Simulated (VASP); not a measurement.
# SrAl2H2 (P1) in VASP: band structure with PBE+D3

Aim: the band structure of SrAl2H2 with PBE+D3.

Program: VASP 6.6.1. These are calculated values, not measurements. Logs are shortened: lines on timing, memory, paths and dates and some standing lists are left out, and cuts for length are marked.

## 1. The cell of the first run

The typed cell holds 5 atoms: a = 4.585 Å, b = 4.585 Å, c = 4.784 Å, α = 90.00°, β = 90.00°, γ = 120.00°.

## 2. Band structure, PBE+D3, spin-orbit coupling, no magnetisation (volume scaled by 1.04)

run.py reads:

```python
from ase.calculators.vasp import Vasp
from ase.dft.bandgap import bandgap
from ase.io import read

atoms = read('POSCAR')
calc = Vasp(
    directory='calc',
    xc='pbe',
    pp='PBE',
    setups='recommended',
    prec='Accurate',
    encut=350,
    ediff=1e-06,
    ismear=-1,
    sigma=0.05,
    lreal=False,
    lasph=True,
    nelm=100,
    algo='Normal',
    isif=2,
    lwave=False,
    lcharg=True,
    lorbit=11,
    lsorbit=True,
    gga_compat=False,
    ivdw=11,
    kpts=[5, 5, 5],
    gamma=True,
    nelect=18.1,
)
atoms.calc = calc

print('energy (eV):', atoms.get_potential_energy())
print('free energy (eV):', atoms.get_potential_energy(force_consistent=True))
efermi = calc.get_fermi_level()
print('Fermi level (eV):', efermi)
path = atoms.cell.bandpath(npoints=60, eps=1e-4)
print('path:', path.path)
calc.set(kpts=path.kpts, reciprocal=True, icharg=11, isym=0, lcharg=False)
calc.calculate(atoms)
print('gap on the path (eV):', bandgap(calc, efermi=efermi)[0])
print('direct gap on the path (eV):', bandgap(calc, efermi=efermi, direct=True)[0])
```

POSCAR reads:

```
SrAl2H2
1.0
    4.5848481630      0.0000000000      0.0000000000
   -2.2924240815      3.9705949758      0.0000000000
    0.0000000000      0.0000000000      4.7835308092
Sr Al H
1 2 2
Direct
    0.0146894000      0.0135459800      0.9866071700
    0.3480227400      0.6802126400      0.4455071700
    0.6813560700      0.3468793100      0.5277071700
    0.2745757200      0.6124827600      0.1511713400
    0.6813560700      0.3468793100      0.8890071700
```

Potentials or basis: VASP PAW PBE potentials, release 64 (Sr_sv, Al, H).

Launch:

```console
$ python run.py
```

The log of the run:

```text
energy (eV): -17.24987955
free energy (eV): -17.25307054
Fermi level (eV): 4.06759849
path: GMKGALHA,LM,KH
gap on the path (eV): 0.0
direct gap on the path (eV): 0.0
```

OUTCAR:

```text
ENCUT = 350.000000
   NELECT = 18.100000
   EDIFF = 1.00e-06
   GGA = PE
   PREC = Accurate
   ICHARG = 11
   ISIF = 2
   ISMEAR = -1
   ISYM = 0
   LORBIT = 11
   NELM = 100
   IVDW = 11
   LASPH = .TRUE.
   LSORBIT = .TRUE.
   LREAL = .FALSE.
 IVDW          = 11

 ion  position               nearest neighbor table
   1  0.015  0.014  0.987-   4 2.51   5 2.69   5 2.69   5 2.69   4 2.76   2 3.44   3 3.44   2 3.44
                             3 3.44   3 3.44   2 3.44   2 3.70   3 3.70   2 3.70   3 3.70   3 3.70
   2  0.348  0.680  0.446-   4 1.44   3 2.68   3 2.68   3 2.68   1 3.44   1 3.44   1 3.44   1 3.70
                             1 3.70   1 3.70
   3  0.681  0.347  0.528-   5 1.73   2 2.68   2 2.68   2 2.68   1 3.44   1 3.44   1 3.44   1 3.70
                             1 3.70   1 3.70
   4  0.275  0.612  0.151-   2 1.44   1 2.51   1 2.76
   5  0.681  0.347  0.889-   3 1.73   1 2.69   1 2.69   1 2.69

IMPORTANT INFORMATION: All symmetrisations will be switched off!
NOSYMM: (Re-)initialisation of all symmetry stuff for point group C_1.

----------------------------------------------------------------------------------------

                                     Primitive cell

  volume of cell :      87.0821

  direct lattice vectors                    reciprocal lattice vectors
     4.584848163  0.000000000  0.000000000     0.218109731  0.125925712  0.000000000
    -2.292424082  3.970594976  0.000000000     0.000000000  0.251851424  0.000000000
     0.000000000  0.000000000  4.783530809     0.000000000  0.000000000  0.209050603

  length of vectors
     4.584848163  4.584848158  4.783530809     0.251851424  0.251851424  0.209050603

  position of ions in fractional coordinates (direct lattice)
     0.014689400  0.013545980  0.986607170
     0.348022740  0.680212640  0.445507170
     0.681356070  0.346879310  0.527707170
     0.274575720  0.612482760  0.151171340
     0.681356070  0.346879310  0.889007170

  ion indices of the primitive-cell ions
   primitive index   ion index
                 1           1
                 2           2
                 3           3
                 4           4
                 5           5

----------------------------------------------------------------------------------------

 KPOINTS: KPOINTS created by Atomic Simulation Env

Read explicit list of k-points.

 Found     60 k-points:

 Following reciprocal coordinates:
            Coordinates               Weight
  0.000000  0.000000  0.000000      0.016667
  0.071429  0.000000  0.000000      0.016667
  0.142857  0.000000  0.000000      0.016667
  0.214286  0.000000  0.000000      0.016667
  0.285714  0.000000  0.000000      0.016667
  0.357143  0.000000  0.000000      0.016667
[... 16 lines left out ...]
  0.000000  0.000000  0.333333      0.016667
  0.000000  0.000000  0.416667      0.016667
 [... further k-points ...]
   k-points           NKPTS =     60   k-points in BZ     NKDIM =     60   number of bands    NBANDS=     32
   number of dos      NEDOS =    301   number of ions     NIONS =      5
   total plane-waves  NPLWV =  23520
   dimension x,y,z NGX =    28 NGY =   28 NGZ =   30
[... 65 lines left out ...]
 fundamental gap:      0.0569973775
 Fermi energy:         4.1693443600

 k-point     1 :       0.0000    0.0000    0.0000
  band No.  band energies     occupation
      1     -32.1089      1.00000
      2     -32.1089      1.00000
      3     -14.8600      1.00000
      4     -14.8600      1.00000
      5     -13.7454      1.00000
      6     -13.7454      1.00000
[... 781 lines left out ...]
     29       7.0890      0.00000
     30       7.0891      0.00000

 [... further k-points ...]

 [bands above 30 left out]

------------------------ aborting loop because EDIFF is reached ----------------------------------------

 Edisp (eV)   -0.68947

 E8    (eV) :    -0.4229

  FORCE on cell =-STRESS in cart. coord.  units (eV):
  Direction    XX          YY          ZZ          XY          YZ          ZX
  --------------------------------------------------------------------------------------
  -------------------------------------------------------------------------------------
  Total      -0.81709     0.03482     4.29047    -0.21105     0.20984     0.08352
  in kB     -15.03323     0.64060    78.93800    -3.88295     3.86077     1.53672
  external pressure =       21.52 kB  Pullay stress =        0.00 kB

 VOLUME and BASIS-vectors are now :
 -----------------------------------------------------------------------------
  energy-cutoff  :      350.00
  volume of cell :       87.08
      direct lattice vectors                 reciprocal lattice vectors
     4.584848163  0.000000000  0.000000000     0.218109731  0.125925712  0.000000000
    -2.292424082  3.970594976  0.000000000     0.000000000  0.251851424  0.000000000
     0.000000000  0.000000000  4.783530809     0.000000000  0.000000000  0.209050603

 POSITION                                       TOTAL-FORCE (eV/Angst)
 -----------------------------------------------------------------------------------
      0.03630      0.05379      4.71947         0.018078      0.002495      0.116674
      0.03630      2.70085      2.13110         0.470329      0.389085      3.140137
      2.32872      1.37732      2.52430        -0.186016      0.002586      0.163635
     -0.14518      2.43192      0.72313        -0.476315     -0.326347     -3.451144
      2.32872      1.37732      4.25259         0.173924     -0.067821      0.030697
 -----------------------------------------------------------------------------------
    total drift:                                0.000890      0.001051     -0.014074

  FREE ENERGIE OF THE ION-ELECTRON SYSTEM (eV)
  ---------------------------------------------------
  free  energy   TOTEN  =       -16.4595795933 eV

  energy  without entropy=      -16.4503493362  energy(sigma->0) =      -16.45496446

 Spin-Orbit-Coupling matrix elements

 Ion:    1  E_soc:     -0.1738725
 l=   1
     0.0000000    -0.0289599    -0.0289107
    -0.0289599     0.0000000    -0.0289559
    -0.0289107    -0.0289559     0.0000000
 l=   2
     0.0000000    -0.0000083     0.0000000    -0.0000081    -0.0000310
    -0.0000083     0.0000000    -0.0000206    -0.0000085    -0.0000089
     0.0000000    -0.0000206     0.0000000    -0.0000179     0.0000000
    -0.0000081    -0.0000085    -0.0000179     0.0000000    -0.0000065
    -0.0000310    -0.0000089     0.0000000    -0.0000065     0.0000000
 l=   3
     0.0000000     0.0000000     0.0000000     0.0000000     0.0000000     0.0000000     0.0000000
     0.0000000     0.0000000     0.0000000     0.0000000     0.0000000     0.0000000     0.0000000
     0.0000000     0.0000000     0.0000000     0.0000000     0.0000000     0.0000000     0.0000000
     0.0000000     0.0000000     0.0000000     0.0000000     0.0000000     0.0000000     0.0000000
[... 69 lines left out ...]
 l=   2
     0.0000000     0.0000000     0.0000000     0.0000000     0.0000000
     0.0000000     0.0000000     0.0000000     0.0000000     0.0000000
     0.0000000     0.0000000     0.0000000     0.0000000     0.0000000
     0.0000000     0.0000000     0.0000000     0.0000000     0.0000000
     0.0000000     0.0000000     0.0000000     0.0000000     0.0000000
 l=   3
     0.0000000     0.0000000     0.0000000     0.0000000     0.0000000     0.0000000     0.0000000
     0.0000000     0.0000000     0.0000000     0.0000000     0.0000000     0.0000000     0.0000000
     0.0000000     0.0000000     0.0000000     0.0000000     0.0000000     0.0000000     0.0000000
     0.0000000     0.0000000     0.0000000     0.0000000     0.0000000     0.0000000     0.0000000
     0.0000000     0.0000000     0.0000000     0.0000000     0.0000000     0.0000000     0.0000000
     0.0000000     0.0000000     0.0000000     0.0000000     0.0000000     0.0000000     0.0000000
     0.0000000     0.0000000     0.0000000     0.0000000     0.0000000     0.0000000     0.0000000

 total charge

# of ion       s       p       d       tot
------------------------------------------
    1        1.998   5.767   0.230   7.995
    2        0.411   0.463   0.000   0.874
    3        0.403   0.405   0.000   0.809
    4        0.616   0.012   0.000   0.628
    5        0.542   0.007   0.000   0.549
--------------------------------------------------
tot          3.971   6.654   0.230  10.855

 magnetization (x)

# of ion       s       p       d       tot
------------------------------------------
    1        0.000  -0.000  -0.000  -0.000
    2        0.000  -0.000   0.000  -0.000
    3       -0.000   0.000   0.000   0.000
    4       -0.000  -0.000   0.000  -0.000
    5        0.000   0.000   0.000   0.000
--------------------------------------------------
tot         -0.000  -0.000  -0.000  -0.000

 magnetization (y)

# of ion       s       p       d       tot
------------------------------------------
    1       -0.000  -0.000  -0.000  -0.000
    2       -0.000   0.000   0.000   0.000
    3        0.000  -0.000   0.000  -0.000
    4        0.000   0.000   0.000   0.000
    5       -0.000  -0.000   0.000  -0.000
--------------------------------------------------
tot          0.000  -0.000  -0.000  -0.000

 magnetization (z)

# of ion       s       p       d       tot
------------------------------------------
    1        0.000  -0.000  -0.000  -0.000
    2        0.000   0.000   0.000   0.000
    3       -0.000  -0.000   0.000  -0.000
    4        0.000   0.000   0.000   0.000
    5       -0.000  -0.000   0.000  -0.000
--------------------------------------------------
tot          0.000   0.000  -0.000   0.000
```

INCAR:

```text
ENCUT = 350.000000
NELECT = 18.100000
SIGMA = 0.050000
EDIFF = 1.00e-06
ALGO = Normal
GGA = PE
PREC = Accurate
ICHARG = 11
ISIF = 2
ISMEAR = -1
ISYM = 0
LORBIT = 11
NELM = 100
IVDW = 11
LASPH = .TRUE.
LCHARG = .FALSE.
LWAVE = .FALSE.
LSORBIT = .TRUE.
GGA_COMPAT = .FALSE.
LREAL = .FALSE.
```

It took 4.8 min on 1 thread of Intel Xeon 6975P-C (Granite Rapids), shared host; peak memory 0.33 GiB.

The run converged, but some of its settings lie outside the range that counts as converged (typed here: ENCUT = 350; NELECT = 18.100000), so its numbers aren't taken as properties of the crystal.

Results:

* Dispersion energy per atom: -0.138 eV

Caveat: the cell is charged against a uniform background, so pressure and absolute levels hang on convention; the log is that of the step along the path at fixed density, whose energy, stress, charges and moments have no meaning.
